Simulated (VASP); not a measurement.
# NaNiO2 (C2/m) in VASP: single point with PBE+U

Aim: the single point of NaNiO2 with PBE+U.

Program: VASP 6.6.1. These are calculated values, not measurements. Logs are shortened: lines on timing, memory, paths and dates and some standing lists are left out, and cuts for length are marked.

## Step 1: The cell of the first run

Symmetry: C2/m, No. 12, monoclinic system. The conventional cell has a = 5.275 Å, b = 2.831 Å, c = 5.533 Å, α = 90.00°, β = 110.50°, γ = 90.00°. O (site symmetry m) has 3 Ni at 1.93 to 2.15 Å and 3 Na at 2.27 to 2.32 Å and 9 O at 2.63 to 2.99 Å within 3.0 Å. Within 2.6 Å of Ni (site symmetry 2/m) lie 6 O at 1.93 to 2.15 Å. Within 3.2 Å of Na (site symmetry 2/m) lie 6 O at 2.27 to 2.32 Å and 6 Na at 2.83 to 2.99 Å and 6 Ni at 3.08 to 3.11 Å.

## Step 2: Single point, PBE+U, collinear spin, antiferromagnetic start

INCAR

```
SYSTEM = NaNiO2
PREC = Accurate
ENCUT = 520
EDIFF = 1E-6
ISMEAR = 1
SIGMA = 0.0204
LREAL = .False.
LASPH = .True.
NELM = 150
ALGO = Normal
ISIF = 2
LWAVE = .False.
LCHARG = .False.
ISPIN = 2
MAGMOM = 0 0 0 0 2 -2 0 0
LORBIT = 11
LMAXMIX = 4
LDAU = .True.
LDAUTYPE = 2
LDAUL = -1 2 -1
LDAUU = 0 1.25 0
LDAUJ = 0 0 0
LDAUPRINT = 1
GGA = PE
NBANDS = 43
```

KPOINTS

```
regular mesh
0
Gamma
  7 7 2
  0 0 0
```

POSCAR

```
NaNiO2
1.0
    2.6375927800      1.4152936900      0.0000000000
    2.6375927800     -1.4152936900      0.0000000000
    3.8750543300      0.0000000000    -10.3643045500
O Ni Na
4 2 2
Direct
    0.2780000000      0.2780000000      0.1025000000
    0.2780000000      0.2780000000      0.6025000000
    0.7220000000      0.7220000000      0.3975000000
    0.7220000000      0.7220000000      0.8975000000
    0.0000000000      0.0000000000      0.0000000000
    0.0000000000      0.0000000000      0.5000000000
    0.5000000000      0.5000000000      0.2500000000
    0.5000000000      0.5000000000      0.7500000000
```

Potentials or basis: VASP PAW PBE potentials, release 64 (O, Ni, Na_pv).

Command:

```sh
cat potpaw_PBE.64/O/POTCAR potpaw_PBE.64/Ni/POTCAR potpaw_PBE.64/Na_pv/POTCAR > POTCAR
mpirun -np 1 vasp_std > vasp.out
```

OUTCAR:

```text
SYSTEM = NaNiO2
   PREC = Accurate
   ENCUT = 520
   EDIFF = 1E-6
   ISMEAR = 1
   LREAL = .False.
   LASPH = .True.
   NELM = 150
   ISIF = 2
   ISPIN = 2
   LORBIT = 11
   GGA = PE

 ion  position               nearest neighbor table
   1  0.278  0.278  0.102-   5 1.93   5 1.93   5 2.15   7 2.27   7 2.27   7 2.32
   2  0.278  0.278  0.602-   6 1.93   6 1.93   6 2.15   8 2.27   8 2.27   8 2.32
   3  0.722  0.722  0.398-   6 1.93   6 1.93   6 2.15   7 2.27   7 2.27   7 2.32
   4  0.722  0.722  0.898-   5 1.93   5 1.93   5 2.15   8 2.27   8 2.27   8 2.32
   5  0.000  0.000  0.000-   4 1.93   4 1.93   1 1.93   1 1.93   1 2.15   4 2.15
   6  0.000  0.000  0.500-   3 1.93   3 1.93   2 1.93   2 1.93   2 2.15   3 2.15
   7  0.500  0.500  0.250-   1 2.27   1 2.27   3 2.27   3 2.27   1 2.32   3 2.32
   8  0.500  0.500  0.750-   2 2.27   2 2.27   4 2.27   4 2.27   2 2.32   4 2.32
[... 9 lines left out ...]
 A1 = (   2.6375927800,   1.4152936900,   0.0000000000)
 A2 = (   2.6375927800,  -1.4152936900,   0.0000000000)
 A3 = (  -1.4001312300,   0.0000000000, -10.3643045500)

Analysis of symmetry for initial positions (statically):
=====================================================================
 Subroutine PRICEL returns following result:

  LATTYP: Found a base centered monoclinic cell.
 ALAT       =     5.2751855600
 B/A-ratio  =     0.5365853671
 C/A-ratio  =     1.0487809705
 COS(beta)  =    -0.3502073531
[... 12 lines left out ...]
 Subroutine GETGRP returns: Found  4 space group operations
 (whereof  4 operations were pure point group operations)
 out of a pool of  4 trial point group operations.

The static configuration has the point symmetry C_2h.

Analysis of symmetry for dynamics (positions and initial velocities):
=====================================================================
 Subroutine PRICEL returns following result:

  LATTYP: Found a base centered monoclinic cell.
 ALAT       =     5.2751855600
 B/A-ratio  =     0.5365853671
 C/A-ratio  =     1.0487809705
 COS(beta)  =    -0.3502073531
[... 12 lines left out ...]
 Subroutine GETGRP returns: Found  4 space group operations
 (whereof  4 operations were pure point group operations)
 out of a pool of  4 trial point group operations.

The dynamic configuration has the point symmetry C_2h.

Analysis of structural, dynamic, and magnetic symmetry:
=====================================================================
 Subroutine PRICEL returns following result:

  LATTYP: Found a base centered monoclinic cell.
 ALAT       =     5.2751855600
 B/A-ratio  =     0.5365853671
 C/A-ratio  =     1.0487809705
 COS(beta)  =    -0.3502073531
[... 12 lines left out ...]
 Subroutine GETGRP returns: Found  4 space group operations
 (whereof  4 operations were pure point group operations)
 out of a pool of  4 trial point group operations.

The overall configuration has the point symmetry C_2h.

 Subroutine INISYM returns: Found  4 space group operations
 (whereof  4 operations are pure point group operations),
 and found     2 'primitive' translations

----------------------------------------------------------------------------------------

                                     Primitive cell

  volume of cell :      38.6896

  direct lattice vectors                    reciprocal lattice vectors
    -2.637592780 -1.415293690  0.000000000    -0.189566791 -0.353283565 -0.070876113
    -2.637592780  1.415293690  0.000000000    -0.189566791  0.353283565 -0.070876113
     1.937527165  0.000000000 -5.182152275     0.000000000  0.000000000 -0.192970015

  length of vectors
     2.993317875  2.993317875  5.532514231     0.407146496  0.407146496  0.192970015

  position of ions in fractional coordinates (direct lattice)
     0.722000000  0.722000000  0.205000000
     0.278000000  0.278000000  0.795000000
     0.000000000  0.000000000  0.000000000
     0.500000000  0.500000000  0.500000000

  ion indices of the primitive-cell ions
   primitive index   ion index
                 1           1
                 2           4
                 3           5
                 4           7

----------------------------------------------------------------------------------------

 KPOINTS: regular mesh

[... 117 lines left out ...]

  0.8537 -0.1829  0.0000 -0.0000 -0.0000
 -0.1829  0.6834  0.0000  0.0000 -0.0000
  0.0000  0.0000  0.9724  0.0075  0.0009
 -0.0000  0.0000  0.0075  0.9901 -0.0165
 -0.0000 -0.0000  0.0009 -0.0165  0.9926

spin component  2

  0.7936 -0.2315 -0.0000  0.0000  0.0000
 -0.2315  0.6495  0.0000  0.0000 -0.0000
 -0.0000  0.0000  0.9641 -0.0194  0.0216
  0.0000  0.0000 -0.0194  0.5866  0.2985
  0.0000 -0.0000  0.0216  0.2985  0.7373

 occupancies and eigenvectors

  o =  0.3528  v =  0.0000  0.0000  0.0000  0.0000  0.0000  0.0000  0.0000 -0.0467 -0.7878  0.6142      0.0000  0.0000  0.0000  0.0000  0.0000  0.0000  0.0000  0.0000  0.0000  0.0000
  o =  0.4791  v =  0.0000  0.0000  0.0000  0.0000  0.0000 -0.5928 -0.8054 -0.0000 -0.0000  0.0000      0.0000  0.0000  0.0000  0.0000  0.0000  0.0000  0.0000  0.0000  0.0000  0.0000
  o =  0.5668  v = -0.5377 -0.8432  0.0000 -0.0000 -0.0000  0.0000  0.0000  0.0000  0.0000  0.0000      0.0000  0.0000  0.0000  0.0000  0.0000  0.0000  0.0000  0.0000  0.0000  0.0000
  o =  0.9621  v =  0.0000  0.0000  0.0000  0.0000  0.0000 -0.0000  0.0000 -0.8331  0.3700  0.4113      0.0000  0.0000  0.0000  0.0000  0.0000  0.0000  0.0000  0.0000  0.0000  0.0000
  o =  0.9640  v =  0.0000  0.0000  0.0000  0.0000  0.0000  0.8054 -0.5928 -0.0000  0.0000  0.0000      0.0000  0.0000  0.0000  0.0000  0.0000  0.0000  0.0000  0.0000  0.0000  0.0000
  o =  0.9670  v =  0.0000 -0.0000 -0.7809  0.5117  0.3584  0.0000  0.0000  0.0000  0.0000  0.0000      0.0000  0.0000  0.0000  0.0000  0.0000  0.0000  0.0000  0.0000  0.0000  0.0000
  o =  0.9703  v =  0.8432 -0.5377  0.0000 -0.0000 -0.0000  0.0000  0.0000  0.0000  0.0000  0.0000      0.0000  0.0000  0.0000  0.0000  0.0000  0.0000  0.0000  0.0000  0.0000  0.0000
  o =  0.9731  v =  0.0000  0.0000  0.0000  0.0000  0.0000 -0.0000  0.0000 -0.5512 -0.4924 -0.6736      0.0000  0.0000  0.0000  0.0000  0.0000  0.0000  0.0000  0.0000  0.0000  0.0000
  o =  0.9795  v = -0.0000  0.0000  0.6120  0.5114  0.6033  0.0000  0.0000  0.0000  0.0000  0.0000      0.0000  0.0000  0.0000  0.0000  0.0000  0.0000  0.0000  0.0000  0.0000  0.0000
  o =  1.0085  v =  0.0000 -0.0000 -0.1254 -0.6904  0.7125  0.0000  0.0000  0.0000  0.0000  0.0000      0.0000  0.0000  0.0000  0.0000  0.0000  0.0000  0.0000  0.0000  0.0000  0.0000

atom =   6  type =  2  l = 2

 onsite density matrix

spin component  1

  0.7936 -0.2315  0.0000  0.0000  0.0000
 -0.2315  0.6495  0.0000  0.0000 -0.0000
  0.0000  0.0000  0.9641 -0.0194  0.0216
  0.0000  0.0000 -0.0194  0.5866  0.2985
  0.0000 -0.0000  0.0216  0.2985  0.7373

spin component  2

  0.8537 -0.1829  0.0000 -0.0000 -0.0000
 -0.1829  0.6834  0.0000  0.0000  0.0000
  0.0000  0.0000  0.9724  0.0075  0.0009
 -0.0000  0.0000  0.0075  0.9901 -0.0165
 -0.0000  0.0000  0.0009 -0.0165  0.9926

 occupancies and eigenvectors

  o =  0.3528  v =  0.0000  0.0000 -0.0467 -0.7878  0.6142  0.0000  0.0000  0.0000  0.0000  0.0000      0.0000  0.0000  0.0000  0.0000  0.0000  0.0000  0.0000  0.0000  0.0000  0.0000
  o =  0.4791  v =  0.5928  0.8054 -0.0000 -0.0000 -0.0000  0.0000  0.0000  0.0000  0.0000  0.0000      0.0000  0.0000  0.0000  0.0000  0.0000  0.0000  0.0000  0.0000  0.0000  0.0000
  o =  0.5668  v =  0.0000  0.0000  0.0000  0.0000  0.0000 -0.5377 -0.8432  0.0000 -0.0000 -0.0000      0.0000  0.0000  0.0000  0.0000  0.0000  0.0000  0.0000  0.0000  0.0000  0.0000
  o =  0.9621  v =  0.0000  0.0000 -0.8331  0.3700  0.4113  0.0000  0.0000  0.0000  0.0000  0.0000      0.0000  0.0000  0.0000  0.0000  0.0000  0.0000  0.0000  0.0000  0.0000  0.0000
  o =  0.9640  v = -0.8054  0.5928 -0.0000 -0.0000 -0.0000  0.0000  0.0000  0.0000  0.0000  0.0000      0.0000  0.0000  0.0000  0.0000  0.0000  0.0000  0.0000  0.0000  0.0000  0.0000
  o =  0.9670  v =  0.0000  0.0000  0.0000  0.0000  0.0000 -0.0000  0.0000  0.7809 -0.5117 -0.3584      0.0000  0.0000  0.0000  0.0000  0.0000  0.0000  0.0000  0.0000  0.0000  0.0000
  o =  0.9703  v =  0.0000  0.0000  0.0000  0.0000  0.0000  0.8432 -0.5377  0.0000 -0.0000  0.0000      0.0000  0.0000  0.0000  0.0000  0.0000  0.0000  0.0000  0.0000  0.0000  0.0000
  o =  0.9731  v =  0.0000 -0.0000 -0.5512 -0.4924 -0.6736  0.0000  0.0000  0.0000  0.0000  0.0000      0.0000  0.0000  0.0000  0.0000  0.0000  0.0000  0.0000  0.0000  0.0000  0.0000
  o =  0.9795  v =  0.0000  0.0000  0.0000  0.0000  0.0000  0.0000 -0.0000 -0.6120 -0.5114 -0.6033      0.0000  0.0000  0.0000  0.0000  0.0000  0.0000  0.0000  0.0000  0.0000  0.0000
  o =  1.0085  v =  0.0000  0.0000  0.0000  0.0000  0.0000 -0.0000  0.0000 -0.1254 -0.6904  0.7125      0.0000  0.0000  0.0000  0.0000  0.0000  0.0000  0.0000  0.0000  0.0000  0.0000

 number of electron      57.9999995 magnetization      -0.0000000

 Free energy of the ion-electron system (eV)
  ---------------------------------------------------
  ext. energy  EPLUGINS =         0.00000000
  ---------------------------------------------------
  free energy    TOTEN  =       -41.10581482 eV

  energy without entropy =      -41.10583931  energy(sigma->0) =      -41.10582298

 E-fermi :   4.9706     XC(G=0): -11.4069

 val. band max:        4.9545729595   @ k =   0.0000   0.0000   0.5000
 cond. band min:       5.0708263221   @ k =  -0.1429   0.1429   0.0000
 fundamental gap:      0.1162533626
 Fermi energy:         4.9706058456

 spin component 1

 k-point     1 :       0.0000    0.0000    0.0000
  band No.  band energies     occupation
      1     -17.6321      1.00000
      2     -17.5945      1.00000
      3     -17.3817      1.00000
      4     -17.3817      1.00000
      5     -17.3721      1.00000
      6     -17.3721      1.00000
[... 2105 lines left out ...]
     40      17.1177      0.00000
     41      18.0705      0.00000

 [... further k-points ...]

 [bands above 41 left out]

------------------------ aborting loop because EDIFF is reached ----------------------------------------

  FORCE on cell =-STRESS in cart. coord.  units (eV):
  Direction    XX          YY          ZZ          XY          YZ          ZX
  --------------------------------------------------------------------------------------
  -------------------------------------------------------------------------------------
  Total        2.7559159      1.9553086      1.1933437      0.0000000      0.0000000     -0.7230562
  in kB       57.0626672     40.4856781     24.7087987      0.0000000      0.0000000    -14.9712538
  external PRESSURE =      40.7523814 kB  Pullay stress =       0.0000000 kB

 VOLUME and BASIS-vectors are now :
 -----------------------------------------------------------------------------
  energy-cutoff  :      520.00
  volume of cell :       77.38
      direct lattice vectors                 reciprocal lattice vectors
     2.637592780  1.415293690  0.000000000     0.189566791  0.353283565  0.070876113
     2.637592780 -1.415293690  0.000000000     0.189566791 -0.353283565  0.070876113
     3.875054330  0.000000000-10.364304550     0.000000000  0.000000000 -0.096485007

 POSITION                                       TOTAL-FORCE (eV/Angst)
 -----------------------------------------------------------------------------------
      1.86369      0.00000     -1.06234         0.281658     -0.000000      0.701600
      3.80122      0.00000     -6.24449         0.281658     -0.000000      0.701600
      5.34902      0.00000     -4.11981        -0.281658     -0.000000     -0.701600
      7.28655      0.00000     -9.30196        -0.281658     -0.000000     -0.701600
      0.00000      0.00000      0.00000         0.000000     -0.000000     -0.000000
      1.93753      0.00000     -5.18215        -0.000000      0.000000     -0.000000
      3.60636      0.00000     -2.59108        -0.000000     -0.000000     -0.000000
      5.54388      0.00000     -7.77323         0.000000     -0.000000      0.000000
 -----------------------------------------------------------------------------------
    total drift:                                0.000000      0.000000     -0.000000

  FREE ENERGIE OF THE ION-ELECTRON SYSTEM (eV)
  ---------------------------------------------------
  free  energy   TOTEN  =       -41.1058148181 eV

  energy  without entropy=      -41.1058393134  energy(sigma->0) =      -41.10582298

 total charge

# of ion       s       p       d       tot
------------------------------------------
    1        1.564   3.414   0.000   4.979
    2        1.564   3.414   0.000   4.979
    3        1.564   3.414   0.000   4.979
    4        1.564   3.414   0.000   4.979
    5        0.417   0.580   8.195   9.192
    6        0.417   0.580   8.195   9.192
    7        0.074   6.017   0.000   6.091
    8        0.074   6.017   0.000   6.091
--------------------------------------------------
tot          7.240  26.851  16.391  50.482

 magnetization (x)

# of ion       s       p       d       tot
------------------------------------------
    1        0.007   0.085   0.000   0.093
    2       -0.007  -0.085   0.000  -0.093
    3       -0.007  -0.085   0.000  -0.093
    4        0.007   0.085   0.000   0.093
    5        0.004  -0.001   0.762   0.764
    6       -0.004   0.001  -0.762  -0.764
    7        0.000   0.000   0.000   0.000
    8        0.000   0.000   0.000   0.000
--------------------------------------------------
tot          0.000   0.000   0.000   0.000
```

Run time: 4.1 min. Hardware: 1 thread of Intel Xeon Platinum 8488C (Sapphire Rapids), shared host; peak memory 0.32 GiB.

What came out:

```
Free energy                                           : -41.1058 eV
Pressure                                              : 4.1 GPa
Largest force                                         : 0.756 eV/Å
Band gap on the k mesh                                : 0.12 eV
Net moment                                            : 0.00 μB per cell
Site moments                                          : O +0.09, -0.09 (each value once); Ni +0.76, -0.76; Na +0.00 μB
Valence electrons inside the program's atomic spheres : O 4.98; Ni 9.19; Na 6.09
```

Forces on the atoms (eV/Å):
```
O    0.282  0.000  0.702
O    0.282  0.000  0.702
O   -0.282  0.000 -0.702
O   -0.282  0.000 -0.702
Ni   0.000  0.000  0.000
Ni   0.000  0.000  0.000
Na   0.000  0.000  0.000
Na   0.000  0.000  0.000
```

Levels at points of the mesh, in eV from the valence-band top:
Spin up:
```csv
k point,band 27,band 28,band 29,band 30,band 31,band 32
"(0.00, 0.00, 0.00)",-1.52,-1.34,0.00,0.94,1.45,1.53
"(0.00, 0.00, 0.50)",-1.54,-1.31,0.00,0.95,1.45,1.53
```
Spin down:
```
           k point  band 27  band 28  band 29  band 30  band 31  band 32
(0.00, 0.00, 0.00)    -1.52    -1.34     0.00     0.94     1.45     1.53
(0.00, 0.00, 0.50)    -1.54    -1.31     0.00     0.95     1.45     1.53
```

Eigenvalues of the final occupation matrices:
```csv
site,spin,trace,eigenvalues
site 5 d,1,4.49,0.57 0.97 0.97 0.98 1.01
site 5 d,2,3.73,0.35 0.48 0.96 0.96 0.97
site 6 d,1,3.73,0.35 0.48 0.96 0.96 0.97
site 6 d,2,4.49,0.57 0.97 0.97 0.98 1.01
```

Caveat: the cell stands under pressure; semilocal functionals underestimate gaps, and a narrow one can read as zero.
